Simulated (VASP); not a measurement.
# ScHg (Pm-3m) in VASP: notebook

The runs below take ScHg through single point, with PBEsol.

Everything below comes from runs of VASP 6.6.1. Logs are shortened: lines on timing, memory, paths and dates and some standing lists are left out, and cuts for length are marked.

**1. The cell of the first run**

Symmetry: Pm-3m, No. 221, cubic system. Conventional cell: a = 3.480 Å, b = 3.480 Å, c = 3.480 Å, α = 90.00°, β = 90.00°, γ = 90.00°. Sc (site symmetry m-3m) has 8 Hg at 3.01 Å and 6 Sc at 3.48 Å within 4.0 Å. Hg (site symmetry m-3m) has 8 Sc at 3.01 Å and 6 Hg at 3.48 Å within 4.0 Å.

**2. Single point, PBEsol**

INCAR reads:

```
PREC     = Accurate       # precision mode
ENCUT    = 520            # plane-wave cutoff, eV
EDIFF    = 1E-6           # SCF threshold, eV
ISMEAR   = -1             # smearing method
SIGMA    = 0.05           # smearing width, eV
LREAL    = F              # projectors in reciprocal space
LASPH    = T              # aspherical terms in the spheres
NELM     = 100            # most SCF steps
ALGO     = Normal         # electronic algorithm
ISIF     = 2              # what is computed and relaxed
LWAVE    = F              # write WAVECAR
LCHARG   = F              # write CHGCAR
GGA      = PS             # functional
NBANDS   = 18             # bands
```

KPOINTS reads:

```
regular mesh
0
Gamma
  7 7 7
```

POSCAR reads:

```
ScHg
1.0
    3.4800000000      0.0000000000      0.0000000000
    0.0000000000      3.4800000000      0.0000000000
    0.0000000000      0.0000000000      3.4800000000
Sc Hg
1 1
Direct
    0.5000000000      0.5000000000      0.5000000000
    0.0000000000      0.0000000000      0.0000000000
```

Potentials or basis: VASP PAW PBE potentials, release 64 (Sc_sv, Hg).

Launch:

```
$ cat potpaw_PBE.64/Sc_sv/POTCAR potpaw_PBE.64/Hg/POTCAR > POTCAR
$ mpirun -np 1 vasp_std > vasp.out
```

OUTCAR:

```text
PREC = Accurate
   ENCUT = 520
   EDIFF = 1E-6
   ISMEAR = -1
   LREAL = F
   LASPH = T
   NELM = 100
   ISIF = 2
   GGA = PS

 ion  position               nearest neighbor table
   1  0.500  0.500  0.500-   2 3.01   2 3.01   2 3.01   2 3.01   2 3.01   2 3.01   2 3.01   2 3.01

   2  0.000  0.000  0.000-   1 3.01   1 3.01   1 3.01   1 3.01   1 3.01   1 3.01   1 3.01   1 3.01

  LATTYP: Found a simple cubic cell.
 ALAT       =     3.4800000000

  Lattice vectors:

 A1 = (   3.4800000000,   0.0000000000,   0.0000000000)
 A2 = (   0.0000000000,   3.4800000000,   0.0000000000)
 A3 = (   0.0000000000,   0.0000000000,   3.4800000000)

Analysis of symmetry for initial positions (statically):
=====================================================================
 Subroutine PRICEL returns:
 Original cell was already a primitive cell.

 Routine SETGRP: Setting up the symmetry group for a
 simple cubic supercell.

 Subroutine GETGRP returns: Found 48 space group operations
[... 9 lines left out ...]

 Routine SETGRP: Setting up the symmetry group for a
 simple cubic supercell.

 Subroutine GETGRP returns: Found 48 space group operations
[... 11 lines left out ...]
                                     Primitive cell

  volume of cell :      42.1442

  direct lattice vectors                    reciprocal lattice vectors
     3.480000000  0.000000000  0.000000000     0.287356322  0.000000000  0.000000000
     0.000000000  3.480000000  0.000000000     0.000000000  0.287356322  0.000000000
     0.000000000  0.000000000  3.480000000     0.000000000  0.000000000  0.287356322

  length of vectors
     3.480000000  3.480000000  3.480000000     0.287356322  0.287356322  0.287356322

  position of ions in fractional coordinates (direct lattice)
     0.500000000  0.500000000  0.500000000
     0.000000000  0.000000000  0.000000000

  ion indices of the primitive-cell ions
   primitive index   ion index
                 1           1
                 2           2

----------------------------------------------------------------------------------------

 KPOINTS: regular mesh

Automatic generation of k-mesh.
 Grid dimensions read from file:
 generate k-points for:    7    7    7

 Generating k-lattice:

  Cartesian coordinates                     Fractional coordinates (reciprocal lattice)
     0.041050903  0.000000000  0.000000000     0.142857143  0.000000000  0.000000000
     0.000000000  0.041050903  0.000000000     0.000000000  0.142857143  0.000000000
     0.000000000  0.000000000  0.041050903     0.000000000  0.000000000  0.142857143

  Length of vectors
     0.041050903  0.041050903  0.041050903

  Shift w.r.t. Gamma in fractional coordinates (k-lattice)
     0.000000000  0.000000000  0.000000000

 Subroutine IBZKPT returns following result:
 ===========================================

 Found     20 irreducible k-points:

 Following reciprocal coordinates:
            Coordinates               Weight
  0.000000  0.000000  0.000000      1.000000
  0.142857  0.000000  0.000000      6.000000
  0.285714  0.000000  0.000000      6.000000
  0.428571  0.000000  0.000000      6.000000
  0.142857  0.142857  0.000000     12.000000
  0.285714  0.142857  0.000000     24.000000
[... 12 lines left out ...]
  0.428571  0.428571  0.285714     24.000000
  0.428571  0.428571  0.428571      8.000000
   k-points           NKPTS =     20   k-points in BZ     NKDIM =     20   number of bands    NBANDS=     18
   number of dos      NEDOS =    301   number of ions     NIONS =      2
   total plane-waves  NPLWV =  21952
   dimension x,y,z NGX =    28 NGY =   28 NGZ =   28
   dimension x,y,z NGXF=    56 NGYF=   56 NGZF=   56
   ions per type =               1   1
   NGX,Y,Z   is equivalent  to a cutoff of  13.38, 13.38, 13.38 a.u.
   NGXF,Y,Z  is equivalent  to a cutoff of  26.75, 26.75, 26.75 a.u.
 SYSTEM =  unknown system
   PREC   = accura    normal or accurate (medium, high low for compatibility)
   ISTART =      0    job   : 0-new  1-cont  2-samecut
   ICHARG =      2    charge: 1-file 2-atom 10-const
   ISPIN  =      1    spin polarized calculation?
   LNONCOLLINEAR =      F non collinear calculations
   LSORBIT =      F    spin-orbit coupling
   LASPH  =      T    aspherical Exc in radial PAW
   ENCUT  =  520.0 eV  38.22 Ry    6.18 a.u.   6.47  6.47  6.47*2*pi/ulx,y,z
   NELM   =    100;   NELMIN=  2; NELMDL= -5     # of ELM steps
   EDIFF  = 0.1E-05   stopping-criterion for ELM
   LREAL  =      F    real-space projection
   EDIFFG = 0.1E-04   stopping-criterion for IOM
   NSW    =      0    number of steps for IOM
   IBRION =     -1    ionic relax: 0-MD 1-quasi-New 2-CG
   NFREE  =      0    steps in history (QN), initial steepest desc. (CG)
   ISIF   =      2    stress and relaxation
   ISYM   =      2    0-nonsym 1-usesym 2-fastsym
   POTIM  = 0.5000    time-step for ionic-motion
   TEBEG  =    0.0;   TEEND  =   0.0 temperature during run
   PSTRESS=    0.0 pullay stress
   NELECT =      23.0000    total number of electrons
   NUPDOWN=      -1.0000    fix difference up-down
   EMIN   =  10.00;   EMAX   =-10.00  energy-range for DOS
   EFERMI =   0.00;   METHOD = LEGACY
   ISMEAR =    -1;   SIGMA  =   0.05  broadening in eV -4-tet -1-fermi 0-gaus
   EFERMI_NEDOS =   21; number of points for ismear=-14 and -15
   IALGO  =     38    algorithm
   IMIX   =      4    mixing-type and parameters
     AMIX     =   0.40;   BMIX     =  1.00
     AMIX_MAG =   1.60;   BMIX_MAG =  1.00
  volume/ion in A,a.u.               =      21.07       142.20
  Fermi-wavevector in a.u.,A,eV,Ry     =   1.337842  2.528155 24.352000  1.789822
  Thomas-Fermi vector in A             =   2.466359
   LORBIT       =      0    0 simple, 1 ext, 2 COOP (PROOUT), +10 PAW based schemes
   GGA     = PS    functional components
   LHFCALC =     F    Hartree Fock is set to
   AEXX    =    0.0000 exact exchange contribution
   IVDW    =     0    specifies the selected vdW correction
   LEPSILON=     F    determine dielectric tensor
   LRPA    =     F    only Hartree local field effects (RPA)
 non-spin polarized calculation
  energy-cutoff  :      520.00
  volume of cell :       42.14
 maximum number of plane-waves:      1145
 NGX is ok and might be reduce to    28
   NGX = 13   NGY = 13   NGZ = 13

 number of electron      22.9999996 magnetization

 Free energy of the ion-electron system (eV)
  ---------------------------------------------------
  ext. energy  EPLUGINS =         0.00000000
  ---------------------------------------------------
  free energy    TOTEN  =        -8.27090925 eV

  energy without entropy =       -8.25704937  energy(sigma->0) =       -8.26397931

 E-fermi :   4.4164     XC(G=0): -11.1775

 val. band max:        4.2730634152   @ k =   0.4286   0.2857   0.1429
 cond. band min:       4.4206455753   @ k =   0.4286   0.0000   0.0000
 fundamental gap:      0.1475821601
 Fermi energy:         4.4163502221

 k-point     1 :       0.0000    0.0000    0.0000
  band No.  band energies     occupation
      1     -45.4708      2.00000
      2     -24.1290      2.00000
      3     -24.1290      2.00000
      4     -24.1290      2.00000
      5      -4.1963      2.00000
      6      -3.5596      2.00000
[... 10 lines left out ...]
     17       9.3850      0.00000
     18       9.3850      0.00000

 k-point     2 :       0.1429    0.0000    0.0000
  band No.  band energies     occupation
      1     -45.4690      2.00000
      2     -24.1531      2.00000
      3     -24.1275      2.00000
      4     -24.1275      2.00000
      5      -3.9189      2.00000
      6      -3.5237      2.00000
[... 10 lines left out ...]
     17      10.2531      0.00000
     18      10.2531      0.00000

 k-point     3 :       0.2857    0.0000    0.0000
  band No.  band energies     occupation
      1     -45.4649      2.00000
      2     -24.2068      2.00000
      3     -24.1240      2.00000
      4     -24.1240      2.00000
      5      -3.4941      2.00000
      6      -3.4411      2.00000
[... 10 lines left out ...]
     17      12.0309      0.00000
     18      12.0309      0.00000

 k-point     4 :       0.4286    0.0000    0.0000
  band No.  band energies     occupation
      1     -45.4616      2.00000
      2     -24.2495      2.00000
      3     -24.1212      2.00000
      4     -24.1212      2.00000
      5      -3.3725      2.00000
      6      -3.3072      2.00000
[... 10 lines left out ...]
     17      14.1019      0.00000
     18      14.1022      0.00000

 k-point     5 :       0.1429    0.1429    0.0000
  band No.  band energies     occupation
      1     -45.4672      2.00000
      2     -24.1531      2.00000
      3     -24.1490      2.00000
      4     -24.1258      2.00000
      5      -3.6761      2.00000
      6      -3.4073      2.00000
[... 10 lines left out ...]
     17       8.9467      0.00000
     18      10.8613      0.00000

 k-point     6 :       0.2857    0.1429    0.0000
  band No.  band energies     occupation
      1     -45.4632      2.00000
      2     -24.2039      2.00000
      3     -24.1464      2.00000
      4     -24.1219      2.00000
      5      -3.4462      2.00000
      6      -3.2594      2.00000
[... 10 lines left out ...]
     17      10.2396      0.00000
     18      12.3344      0.00000

 k-point     7 :       0.4286    0.1429    0.0000
  band No.  band energies     occupation
      1     -45.4599      2.00000
      2     -24.2456      2.00000
      3     -24.1429      2.00000
      4     -24.1189      2.00000
      5      -3.3596      2.00000
      6      -3.1363      2.00000
[... 10 lines left out ...]
     17      11.5407      0.00000
     18      14.1652      0.00000

 k-point     8 :       0.2857    0.2857    0.0000
  band No.  band energies     occupation
      1     -45.4593      2.00000
      2     -24.2000      2.00000
      3     -24.1937      2.00000
      4     -24.1173      2.00000
      5      -3.4117      2.00000
      6      -3.2382      2.00000
[... 10 lines left out ...]
     17       8.9171      0.00000
     18      13.1743      0.00000
[... 145 lines left out ...]
     17       9.1537      0.00000
     18      11.9099      0.00000

 k-point    16 :       0.4286    0.4286    0.1429
  band No.  band energies     occupation
      1     -45.4515      2.00000
      2     -24.2284      2.00000
      3     -24.2274      2.00000
      4     -24.1315      2.00000
      5      -3.5163      2.00000
      6      -3.1772      2.00000
[... 10 lines left out ...]
     17       8.2703      0.00000
     18      10.4857      0.00000

 k-point    17 :       0.2857    0.2857    0.2857
  band No.  band energies     occupation
      1     -45.4538      2.00000
      2     -24.1908      2.00000
      3     -24.1881      2.00000
      4     -24.1881      2.00000
      5      -3.2270      2.00000
      6      -3.0994      2.00000
[... 10 lines left out ...]
     17       9.6618      0.00000
     18       9.6618      0.00000

 k-point    18 :       0.4286    0.2857    0.2857
  band No.  band energies     occupation
      1     -45.4507      2.00000
      2     -24.2283      2.00000
      3     -24.1850      2.00000
      4     -24.1842      2.00000
      5      -3.3448      2.00000
      6      -3.1899      2.00000
[... 10 lines left out ...]
     17       8.4413      0.00000
     18      11.0616      0.00000

 k-point    19 :       0.4286    0.4286    0.2857
  band No.  band energies     occupation
      1     -45.4476      2.00000
      2     -24.2238      2.00000
      3     -24.2234      2.00000
      4     -24.1809      2.00000
      5      -3.4134      2.00000
      6      -3.2149      2.00000
[... 10 lines left out ...]
     17       8.4346      0.00000
     18      10.4650      0.00000

 k-point    20 :       0.4286    0.4286    0.4286
  band No.  band energies     occupation
      1     -45.4446      2.00000
      2     -24.2202      2.00000
      3     -24.2202      2.00000
      4     -24.2200      2.00000
      5      -3.3461      2.00000
      6      -3.3047      2.00000
[... 10 lines left out ...]
     17       9.7781      0.00000
     18       9.7781      0.00000

------------------------ aborting loop because EDIFF is reached ----------------------------------------

  FORCE on cell =-STRESS in cart. coord.  units (eV):
  Direction    XX          YY          ZZ          XY          YZ          ZX
  --------------------------------------------------------------------------------------
  -------------------------------------------------------------------------------------
  Total       -0.2311072     -0.2311072     -0.2311072     -0.0000000     -0.0000000     -0.0000000
  in kB       -8.7859033     -8.7859033     -8.7859033     -0.0000000     -0.0000000     -0.0000000
  external PRESSURE =      -8.7859033 kB  Pullay stress =       0.0000000 kB

 VOLUME and BASIS-vectors are now :
 -----------------------------------------------------------------------------
  energy-cutoff  :      520.00
  volume of cell :       42.14
      direct lattice vectors                 reciprocal lattice vectors
     3.480000000  0.000000000  0.000000000     0.287356322  0.000000000  0.000000000
     0.000000000  3.480000000  0.000000000     0.000000000  0.287356322  0.000000000
     0.000000000  0.000000000  3.480000000     0.000000000  0.000000000  0.287356322

 POSITION                                       TOTAL-FORCE (eV/Angst)
 -----------------------------------------------------------------------------------
      1.74000      1.74000      1.74000         0.000000      0.000000      0.000000
      0.00000      0.00000      0.00000         0.000000      0.000000      0.000000
 -----------------------------------------------------------------------------------
    total drift:                                0.000000      0.000000      0.000000

  FREE ENERGIE OF THE ION-ELECTRON SYSTEM (eV)
  ---------------------------------------------------
  free  energy   TOTEN  =        -8.2709092530 eV

  energy  without entropy=       -8.2570493719  energy(sigma->0) =       -8.26397931
```

Run time: 12 s. Hardware: 1 thread of Intel Xeon Platinum 8375C at 2.90GHz (Ice Lake), shared host; peak memory 0.16 GiB.

Results:

| Quantity | Value |
| --- | --- |
| Free energy | -8.2709 eV |
| Pressure | -0.9 GPa |

Caveat: the PAW data sets were made with another functional, which shifts forces and pressure a little; spin-orbit coupling is left out, which moves the levels of the heavy elements.

**3. Single point, PBEsol**

INCAR reads:

```
SYSTEM = ScHg
PREC = Accurate
ENCUT = 520
EDIFF = 1E-7
ISMEAR = -1
SIGMA = 0.05
LREAL = .FALSE.
LASPH = .TRUE.
NELM = 80
ALGO = Normal
ISIF = 2
LWAVE = .FALSE.
LCHARG = .FALSE.
GGA = PS
NBANDS = 18
```

KPOINTS reads:

```
regular mesh
0
G
  7 7 7
  0 0 0
```

POSCAR is that of step 2.

Potentials or basis: VASP PAW PBE potentials, release 64 (Sc_sv, Hg).

Launch:

```
$ cat potpaw_PBE.64/Sc_sv/POTCAR potpaw_PBE.64/Hg/POTCAR > POTCAR
$ mpirun -np 1 vasp_std > vasp.out
```

OUTCAR:

```text
SYSTEM = ScHg
   PREC = Accurate
   ENCUT = 520
   EDIFF = 1E-7
   ISMEAR = -1
   LREAL = .FALSE.
   LASPH = .TRUE.
   NELM = 80
   ISIF = 2
   GGA = PS

 ion  position               nearest neighbor table
   1  0.500  0.500  0.500-   2 3.01   2 3.01   2 3.01   2 3.01   2 3.01   2 3.01   2 3.01   2 3.01

   2  0.000  0.000  0.000-   1 3.01   1 3.01   1 3.01   1 3.01   1 3.01   1 3.01   1 3.01   1 3.01

  LATTYP: Found a simple cubic cell.
 ALAT       =     3.4800000000

[... 601 lines left out ...]

------------------------ aborting loop because EDIFF is reached ----------------------------------------

  FORCE on cell =-STRESS in cart. coord.  units (eV):
  Direction    XX          YY          ZZ          XY          YZ          ZX
  --------------------------------------------------------------------------------------
  -------------------------------------------------------------------------------------
  Total       -0.2310408     -0.2310408     -0.2310408      0.0000000      0.0000000     -0.0000000
  in kB       -8.7833756     -8.7833756     -8.7833756      0.0000000      0.0000000     -0.0000000
  external PRESSURE =      -8.7833756 kB  Pullay stress =       0.0000000 kB

 VOLUME and BASIS-vectors are now :
 -----------------------------------------------------------------------------
  energy-cutoff  :      520.00
  volume of cell :       42.14
      direct lattice vectors                 reciprocal lattice vectors
     3.480000000  0.000000000  0.000000000     0.287356322  0.000000000  0.000000000
     0.000000000  3.480000000  0.000000000     0.000000000  0.287356322  0.000000000
     0.000000000  0.000000000  3.480000000     0.000000000  0.000000000  0.287356322

 POSITION                                       TOTAL-FORCE (eV/Angst)
 -----------------------------------------------------------------------------------
      1.74000      1.74000      1.74000         0.000000      0.000000      0.000000
      0.00000      0.00000      0.00000         0.000000      0.000000      0.000000
 -----------------------------------------------------------------------------------
    total drift:                                0.000000      0.000000      0.000000

  FREE ENERGIE OF THE ION-ELECTRON SYSTEM (eV)
  ---------------------------------------------------
  free  energy   TOTEN  =        -8.2709093348 eV

  energy  without entropy=       -8.2570466990  energy(sigma->0) =       -8.26397802
```

OSZICAR:

```text
N       E                     dE             d eps       ncg     rms          rms(c)
DAV:   1     0.255993698274E+03    0.25599E+03   -0.11743E+04   720   0.133E+03
DAV:   2     0.370667904894E+01   -0.25229E+03   -0.24585E+03   736   0.409E+02
DAV:   3    -0.916432419446E+01   -0.12871E+02   -0.12453E+02   924   0.108E+02
DAV:   4    -0.940812941063E+01   -0.24381E+00   -0.24295E+00   968   0.155E+01
DAV:   5    -0.941077800474E+01   -0.26486E-02   -0.26485E-02   932   0.153E+00    0.736E+00
DAV:   6    -0.837695558298E+01    0.10338E+01   -0.22889E+00   934   0.169E+01    0.292E+00
DAV:   7    -0.827983895659E+01    0.97117E-01   -0.37149E-01   946   0.587E+00    0.179E+00
DAV:   8    -0.827236356950E+01    0.74754E-02   -0.27414E-02   926   0.200E+00    0.417E-01
DAV:   9    -0.827129849674E+01    0.10651E-02   -0.12622E-02   938   0.112E+00    0.135E-01
DAV:  10    -0.827090217151E+01    0.39633E-03   -0.24889E-03   934   0.549E-01    0.341E-02
DAV:  11    -0.827091060011E+01   -0.84286E-05   -0.96761E-05   950   0.125E-01    0.188E-02
DAV:  12    -0.827090940883E+01    0.11913E-05   -0.48736E-06   982   0.254E-02    0.538E-03
DAV:  13    -0.827090928149E+01    0.12734E-06   -0.28620E-07   718   0.598E-03    0.117E-03
DAV:  14    -0.827090933484E+01   -0.53353E-07   -0.87838E-08   394   0.308E-03
   1 F= -.82709093E+01 E0= -.82639780E+01  d E =-.138626E-01
```

stdout:

```text
POSCAR found type information on POSCAR ScHg
 POSCAR found :  2 types and       2 ions
 scaLAPACK will be used
 -----------------------------------------------------------------------------
|                                                                             |
|                                                                             |
|     You enforced a specific xc type in the INCAR file but a different       |
|     I HOPE YOU KNOW WHAT YOU ARE DOING!                                     |
|                                                                             |
 -----------------------------------------------------------------------------

 LDA part: xc-table for (Slater+PW92), standard interpolation
 POSCAR, INCAR and KPOINTS ok, starting setup
 FFT: planning ... GRIDC
 FFT: planning ... GRID_SOFT
 FFT: planning ... GRID
 WAVECAR not read
 entering main loop
```

It took 13 s on 1 thread of Intel Xeon Platinum 8375C at 2.90GHz (Ice Lake), shared host; peak memory 0.16 GiB.

Results:

| Property | Result |
| --- | --- |
| Free energy | -8.2709 eV |
| Pressure | -0.9 GPa |

Levels at points of the mesh, in eV from the Fermi level:
| k point | band 9 | band 10 | band 11 | band 12 | band 13 | band 14 |
| --- | --- | --- | --- | --- | --- | --- |
| (0.00, 0.00, 0.00) | -7.13 | -7.13 | 0.33 | 0.33 | 2.47 | 2.47 |

Caveat: the PAW data sets were made with another functional, which shifts forces and pressure a little; spin-orbit coupling is left out, which moves the levels of the heavy elements.
